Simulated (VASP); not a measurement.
# TiAs (P6_3/mmc) in VASP: single point with PBEsol

Aim: the single point of TiAs with PBEsol.

Everything below comes from runs of VASP 6.6.1. Logs are shortened: lines on timing, memory, paths and dates and some standing lists are left out, and cuts for length are marked.

## (1) The cell of the first run

It takes space group P6_3/mmc (No. 194, hexagonal). The conventional cell has a = 3.604 Å, b = 3.604 Å, c = 6.078 Å, α = 90.00°, β = 90.00°, γ = 120.00°. Within 3.4 Å of Ti (site symmetry -3m) lie 6 As at 2.58 Å and 2 Ti at 3.04 Å. As (site symmetry -6m2) has 6 Ti at 2.58 Å within 3.4 Å.

## (2) Single point, PBEsol

Input file POSCAR:

```
TiAs
1.0
    3.6036069868      0.0000000000      0.0000000000
   -1.8018034934      3.1208151958      0.0000000000
    0.0000000000      0.0000000000      6.0777132123
Ti As
2 2
Direct
    0.0000000000      0.0000000000      0.5000000000
    0.0000000000      0.0000000000      0.0000000000
    0.6666666667      0.3333333333      0.7500000000
    0.3333333333      0.6666666667      0.2500000000
```

Input file INCAR.step1:

```
  PREC = Accurate
  ENCUT = 520
  EDIFF = 1E-6
  ISMEAR = 0
  SIGMA = 0.1
  LREAL = False
  LASPH = True
  NELM = 100
  ALGO = Normal
  ISIF = 2
  LWAVE = False
  LCHARG = True
  LMAXMIX = 4
  GGA = PS
  NBANDS = 25
```

Input file KPOINTS.step1:

```
regular mesh
0
Gamma
  12 12 8
```

Input file INCAR.step2:

```
  PREC = Accurate
  ENCUT = 520
  EDIFF = 1E-6
  ISMEAR = -5
  SIGMA = 0.1
  LREAL = False
  LASPH = True
  NELM = 100
  ALGO = Normal
  ISIF = 2
  LWAVE = False
  LCHARG = False
  LMAXMIX = 4
  GGA = PS
  LORBIT = 10
  NBANDS = 25
  NEDOS = 2001
  ICHARG = 11
```

Input file KPOINTS.step2:

```
regular mesh
0
Gamma
  18 18 12
```

Potentials or basis: VASP PAW PBE potentials, release 64 (Ti_sv, As).

Started as:

```console
cat potpaw_PBE.64/Ti_sv/POTCAR potpaw_PBE.64/As/POTCAR > POTCAR
cp INCAR.step1 INCAR
cp KPOINTS.step1 KPOINTS
mpirun -np 1 vasp_std > vasp.out
cp INCAR.step2 INCAR
cp KPOINTS.step2 KPOINTS
mpirun -np 1 vasp_std > vasp.out
```

OUTCAR:

```text
PREC = Accurate
   ENCUT = 520
   EDIFF = 1E-6
   ISMEAR = -5
   LREAL = False
   LASPH = True
   NELM = 100
   ISIF = 2
   GGA = PS
   LORBIT = 10
   ICHARG = 11

 ion  position               nearest neighbor table
   1  0.000  0.000  0.500-   3 2.58   4 2.58   4 2.58   3 2.58   3 2.58   4 2.58
   2  0.000  0.000  0.000-   3 2.58   4 2.58   4 2.58   3 2.58   3 2.58   4 2.58
   3  0.667  0.333  0.750-   1 2.58   2 2.58   1 2.58   2 2.58   1 2.58   2 2.58
   4  0.333  0.667  0.250-   1 2.58   2 2.58   1 2.58   2 2.58   1 2.58   2 2.58

  LATTYP: Found a hexagonal cell.
 ALAT       =     3.6036069868
 C/A-ratio  =     1.6865638330

  Lattice vectors:

 A1 = (   3.6036069868,   0.0000000000,   0.0000000000)
 A2 = (  -1.8018034934,   3.1208151958,   0.0000000000)
 A3 = (   0.0000000000,   0.0000000000,   6.0777132123)

Analysis of symmetry for initial positions (statically):
=====================================================================
 Subroutine PRICEL returns:
 Original cell was already a primitive cell.

 Routine SETGRP: Setting up the symmetry group for a
 hexagonal supercell.

 Subroutine GETGRP returns: Found 24 space group operations
 (whereof 12 operations were pure point group operations)
 out of a pool of 24 trial point group operations.

The static configuration has the point symmetry D_3d.
 The point group associated with its full space group is D_6h.

Analysis of symmetry for dynamics (positions and initial velocities):
=====================================================================
 Subroutine PRICEL returns:
 Original cell was already a primitive cell.

 Routine SETGRP: Setting up the symmetry group for a
 hexagonal supercell.

 Subroutine GETGRP returns: Found 24 space group operations
 (whereof 12 operations were pure point group operations)
 out of a pool of 24 trial point group operations.

The dynamic configuration has the point symmetry D_3d.
 The point group associated with its full space group is D_6h.

 Subroutine INISYM returns: Found 24 space group operations
 (whereof 12 operations are pure point group operations),
 and found     1 'primitive' translations

----------------------------------------------------------------------------------------

                                     Primitive cell

  volume of cell :      68.3511

  direct lattice vectors                    reciprocal lattice vectors
     3.603606987  0.000000000  0.000000000     0.277499739  0.160214549  0.000000000
    -1.801803493  3.120815196  0.000000000     0.000000000  0.320429099  0.000000000
     0.000000000  0.000000000  6.077713212     0.000000000  0.000000000  0.164535569

  length of vectors
     3.603606987  3.603606987  6.077713212     0.320429099  0.320429099  0.164535569

  position of ions in fractional coordinates (direct lattice)
     0.000000000  0.000000000  0.500000000
     0.000000000  0.000000000  0.000000000
     0.666666667  0.333333333  0.750000000
     0.333333333  0.666666667  0.250000000

  ion indices of the primitive-cell ions
   primitive index   ion index
                 1           1
                 2           2
                 3           3
                 4           4

----------------------------------------------------------------------------------------

 KPOINTS: regular mesh

Automatic generation of k-mesh.
 Grid dimensions read from file:
 generate k-points for:   18   18   12

 Generating k-lattice:

  Cartesian coordinates                     Fractional coordinates (reciprocal lattice)
     0.015416652  0.008900808  0.000000000     0.055555556  0.000000000  0.000000000
     0.000000000  0.017801617  0.000000000     0.000000000  0.055555556  0.000000000
     0.000000000  0.000000000  0.013711297     0.000000000  0.000000000  0.083333333

  Length of vectors
     0.017801617  0.017801617  0.013711297

  Shift w.r.t. Gamma in fractional coordinates (k-lattice)
     0.000000000  0.000000000  0.000000000

 TETIRR: Found   3954 inequivalent tetrahedra from    23328

 Subroutine IBZKPT returns following result:
 ===========================================

 Found    259 irreducible k-points:

 Following reciprocal coordinates:
            Coordinates               Weight
  0.000000  0.000000  0.000000      1.000000
  0.055556 -0.000000  0.000000      6.000000
  0.111111 -0.000000  0.000000      6.000000
  0.166667 -0.000000  0.000000      6.000000
  0.222222  0.000000  0.000000      6.000000
  0.277778  0.000000  0.000000      6.000000
[... 16 lines left out ...]
  0.333333  0.111111  0.000000     12.000000
  0.388889  0.111111  0.000000     12.000000
 [... further k-points ...]
   k-points           NKPTS =    259   k-points in BZ     NKDIM =    259   number of bands    NBANDS=     25
   number of dos      NEDOS =   2001   number of ions     NIONS =      4
   total plane-waves  NPLWV =  37632
   dimension x,y,z NGX =    28 NGY =   28 NGZ =   48
   dimension x,y,z NGXF=    56 NGYF=   56 NGZF=   96
   ions per type =               2   2
   NGX,Y,Z   is equivalent  to a cutoff of  12.92, 12.92, 13.13 a.u.
   NGXF,Y,Z  is equivalent  to a cutoff of  25.83, 25.83, 26.26 a.u.
 SYSTEM =  unknown system
   PREC   = accura    normal or accurate (medium, high low for compatibility)
   ISTART =      0    job   : 0-new  1-cont  2-samecut
   ICHARG =     11    charge: 1-file 2-atom 10-const
   ISPIN  =      1    spin polarized calculation?
   LNONCOLLINEAR =      F non collinear calculations
   LSORBIT =      F    spin-orbit coupling
   LASPH  =      T    aspherical Exc in radial PAW
   ENCUT  =  520.0 eV  38.22 Ry    6.18 a.u.   6.70  6.70 11.30*2*pi/ulx,y,z
   NELM   =    100;   NELMIN=  2; NELMDL=  0     # of ELM steps
   EDIFF  = 0.1E-05   stopping-criterion for ELM
   LREAL  =      F    real-space projection
   EDIFFG = 0.1E-04   stopping-criterion for IOM
   NSW    =      0    number of steps for IOM
   IBRION =     -1    ionic relax: 0-MD 1-quasi-New 2-CG
   NFREE  =      0    steps in history (QN), initial steepest desc. (CG)
   ISIF   =      2    stress and relaxation
   ISYM   =      2    0-nonsym 1-usesym 2-fastsym
   POTIM  = 0.5000    time-step for ionic-motion
   TEBEG  =    0.0;   TEEND  =   0.0 temperature during run
   PSTRESS=    0.0 pullay stress
   NELECT =      34.0000    total number of electrons
   NUPDOWN=      -1.0000    fix difference up-down
   EMIN   =  10.00;   EMAX   =-10.00  energy-range for DOS
   EFERMI =   0.00;   METHOD = LEGACY
   ISMEAR =    -5;   SIGMA  =   0.10  broadening in eV -4-tet -1-fermi 0-gaus
   EFERMI_NEDOS =   21; number of points for ismear=-14 and -15
   IALGO  =     38    algorithm
   IMIX   =      4    mixing-type and parameters
     AMIX     =   0.40;   BMIX     =  1.00
     AMIX_MAG =   1.60;   BMIX_MAG =  1.00
  volume/ion in A,a.u.               =      17.09       115.31
  Fermi-wavevector in a.u.,A,eV,Ry     =   1.297137  2.451234 22.892685  1.682565
  Thomas-Fermi vector in A             =   2.428549
   LORBIT       =     10    0 simple, 1 ext, 2 COOP (PROOUT), +10 PAW based schemes
   GGA     = PS    functional components
   LHFCALC =     F    Hartree Fock is set to
   AEXX    =    0.0000 exact exchange contribution
   IVDW    =     0    specifies the selected vdW correction
   LEPSILON=     F    determine dielectric tensor
   LRPA    =     F    only Hartree local field effects (RPA)
 non-spin polarized calculation
 Fermi weights with tetrahedron method with Bloechl corrections
  energy-cutoff  :      520.00
  volume of cell :       68.35
 maximum number of plane-waves:      1870
 NGX is ok and might be reduce to    28

 number of electron      33.9999995 magnetization

 Free energy of the ion-electron system (eV)
  ---------------------------------------------------
  ext. energy  EPLUGINS =         0.00000000
  ---------------------------------------------------
  free energy    TOTEN  =       -30.73915478 eV

  energy without entropy =      -30.73915478  energy(sigma->0) =      -30.73915478

 E-fermi :   7.8438     XC(G=0): -11.3865

 val. band max:        7.8584377160   @ k =   0.1667   0.0556   0.5000
 cond. band min:       7.8284790797   @ k =   0.0556   0.0556   0.2500
 fundamental gap:     -0.0299586363
 Fermi energy:         7.8438380266

 k-point     1 :       0.0000    0.0000    0.0000
  band No.  band energies     occupation
      1     -49.1735      2.00000
      2     -49.1473      2.00000
      3     -25.5870      2.00000
      4     -25.5870      2.00000
      5     -25.5754      2.00000
      6     -25.5583      2.00000
[... 17 lines left out ...]
     24      10.9031      0.00000
     25      12.4060      0.00000

 k-point     2 :       0.0556   -0.0000    0.0000
  band No.  band energies     occupation
      1     -49.1733      2.00000
      2     -49.1471      2.00000
      3     -25.5896      2.00000
      4     -25.5876      2.00000
      5     -25.5747      2.00000
      6     -25.5604      2.00000
[... 17 lines left out ...]
     24      10.8977      0.00000
     25      12.3292      0.00000

 k-point     3 :       0.1111   -0.0000    0.0000
  band No.  band energies     occupation
      1     -49.1728      2.00000
      2     -49.1466      2.00000
      3     -25.5969      2.00000
      4     -25.5893      2.00000
      5     -25.5728      2.00000
      6     -25.5666      2.00000
[... 17 lines left out ...]
     24      10.8808      0.00000
     25      12.0692      0.00000

 k-point     4 :       0.1667   -0.0000    0.0000
  band No.  band energies     occupation
      1     -49.1719      2.00000
      2     -49.1458      2.00000
      3     -25.6081      2.00000
      4     -25.5920      2.00000
      5     -25.5760      2.00000
      6     -25.5698      2.00000
[... 17 lines left out ...]
     24      10.8593      0.00000
     25      11.6616      0.00000

 k-point     5 :       0.2222    0.0000    0.0000
  band No.  band energies     occupation
      1     -49.1708      2.00000
      2     -49.1448      2.00000
      3     -25.6219      2.00000
      4     -25.5952      2.00000
      5     -25.5876      2.00000
      6     -25.5661      2.00000
[... 17 lines left out ...]
     24      11.2197      0.00000
     25      11.2429      0.00000

 k-point     6 :       0.2778    0.0000    0.0000
  band No.  band energies     occupation
      1     -49.1697      2.00000
      2     -49.1437      2.00000
      3     -25.6364      2.00000
      4     -25.5998      2.00000
      5     -25.5986      2.00000
      6     -25.5675      2.00000
[... 17 lines left out ...]
     24      10.9302      0.00000
     25      11.7589      0.00000
[... 393 lines left out ...]
 k-point    21 :       0.2222    0.1111    0.0000
  band No.  band energies     occupation
      1     -49.1693      2.00000
      2     -49.1434      2.00000
      3     -25.6380      2.00000
      4     -25.6027      2.00000
      5     -25.6010      2.00000
      6     -25.5708      2.00000
[... 17 lines left out ...]
     24      11.0803      0.00000
     25      12.0640      0.00000

 k-point    22 :       0.2778    0.1111    0.0000
  band No.  band energies     occupation
      1     -49.1683      2.00000
      2     -49.1424      2.00000
      3     -25.6497      2.00000
      4     -25.6109      2.00000
      5     -25.6068      2.00000
      6     -25.5741      2.00000
[... 17 lines left out ...]
     24      10.9112      0.00000
     25      12.1165      0.00000

 k-point    23 :       0.3333    0.1111    0.0000
  band No.  band energies     occupation
      1     -49.1675      2.00000
      2     -49.1417      2.00000
      3     -25.6593      2.00000
      4     -25.6190      2.00000
      5     -25.6101      2.00000
      6     -25.5768      2.00000
[... 17 lines left out ...]
     24      10.9398      0.00000
     25      12.1497      0.00000

 k-point    24 :       0.3889    0.1111    0.0000
  band No.  band energies     occupation
      1     -49.1670      2.00000
      2     -49.1412      2.00000
      3     -25.6656      2.00000
      4     -25.6242      2.00000
      5     -25.6123      2.00000
      6     -25.5786      2.00000
[... 17 lines left out ...]
     24      11.0788      0.00000
     25      12.0652      0.00000

 [... further k-points ...]
[... 5 lines left out ...]
  --------------------------------------------------------------------------------------
  -------------------------------------------------------------------------------------
  Total        0.0856953      0.0856953      0.0700695      0.0000000      0.0000000      0.0000000
  in kB        2.0087320      2.0087320      1.6424559      0.0000000      0.0000000      0.0000000
  external PRESSURE =       1.8866399 kB  Pullay stress =       0.0000000 kB

 VOLUME and BASIS-vectors are now :
 -----------------------------------------------------------------------------
  energy-cutoff  :      520.00
  volume of cell :       68.35
      direct lattice vectors                 reciprocal lattice vectors
     3.603606987  0.000000000  0.000000000     0.277499739  0.160214549  0.000000000
    -1.801803493  3.120815196  0.000000000     0.000000000  0.320429099  0.000000000
     0.000000000  0.000000000  6.077713212     0.000000000  0.000000000  0.164535569

 POSITION                                       TOTAL-FORCE (eV/Angst)
 -----------------------------------------------------------------------------------
      0.00000      0.00000      3.03886         0.000000      0.000000     -0.000000
      0.00000      0.00000      0.00000         0.000000      0.000000     -0.000000
      1.80180      1.04027      4.55828         0.000000     -0.000000      0.000000
     -0.00000      2.08054      1.51943        -0.000000      0.000000     -0.000000
 -----------------------------------------------------------------------------------
    total drift:                               -0.000000      0.000000      0.000000

  FREE ENERGIE OF THE ION-ELECTRON SYSTEM (eV)
  ---------------------------------------------------
  free  energy   TOTEN  =       -30.7391547823 eV

  energy  without entropy=      -30.7391547823  energy(sigma->0) =      -30.73915478

 total charge

# of ion       s       p       d       tot
------------------------------------------
    1        2.173   6.145   1.962  10.280
    2        2.173   6.145   1.962  10.280
    3        1.209   1.655   0.051   2.915
    4        1.209   1.655   0.051   2.915
--------------------------------------------------
tot          6.765  15.600   4.026  26.391
```

Run time: 3.9 min. Hardware: 1 thread of Intel Xeon Platinum 8488C (Sapphire Rapids), shared host; peak memory 0.48 GiB.

What came out:

- Valence electrons inside the program's atomic spheres: Ti 10.28; As 2.92

Caveat: the PAW data sets were made with another functional, which shifts forces and pressure a little; tetrahedron occupations give inexact forces and stress in metals.
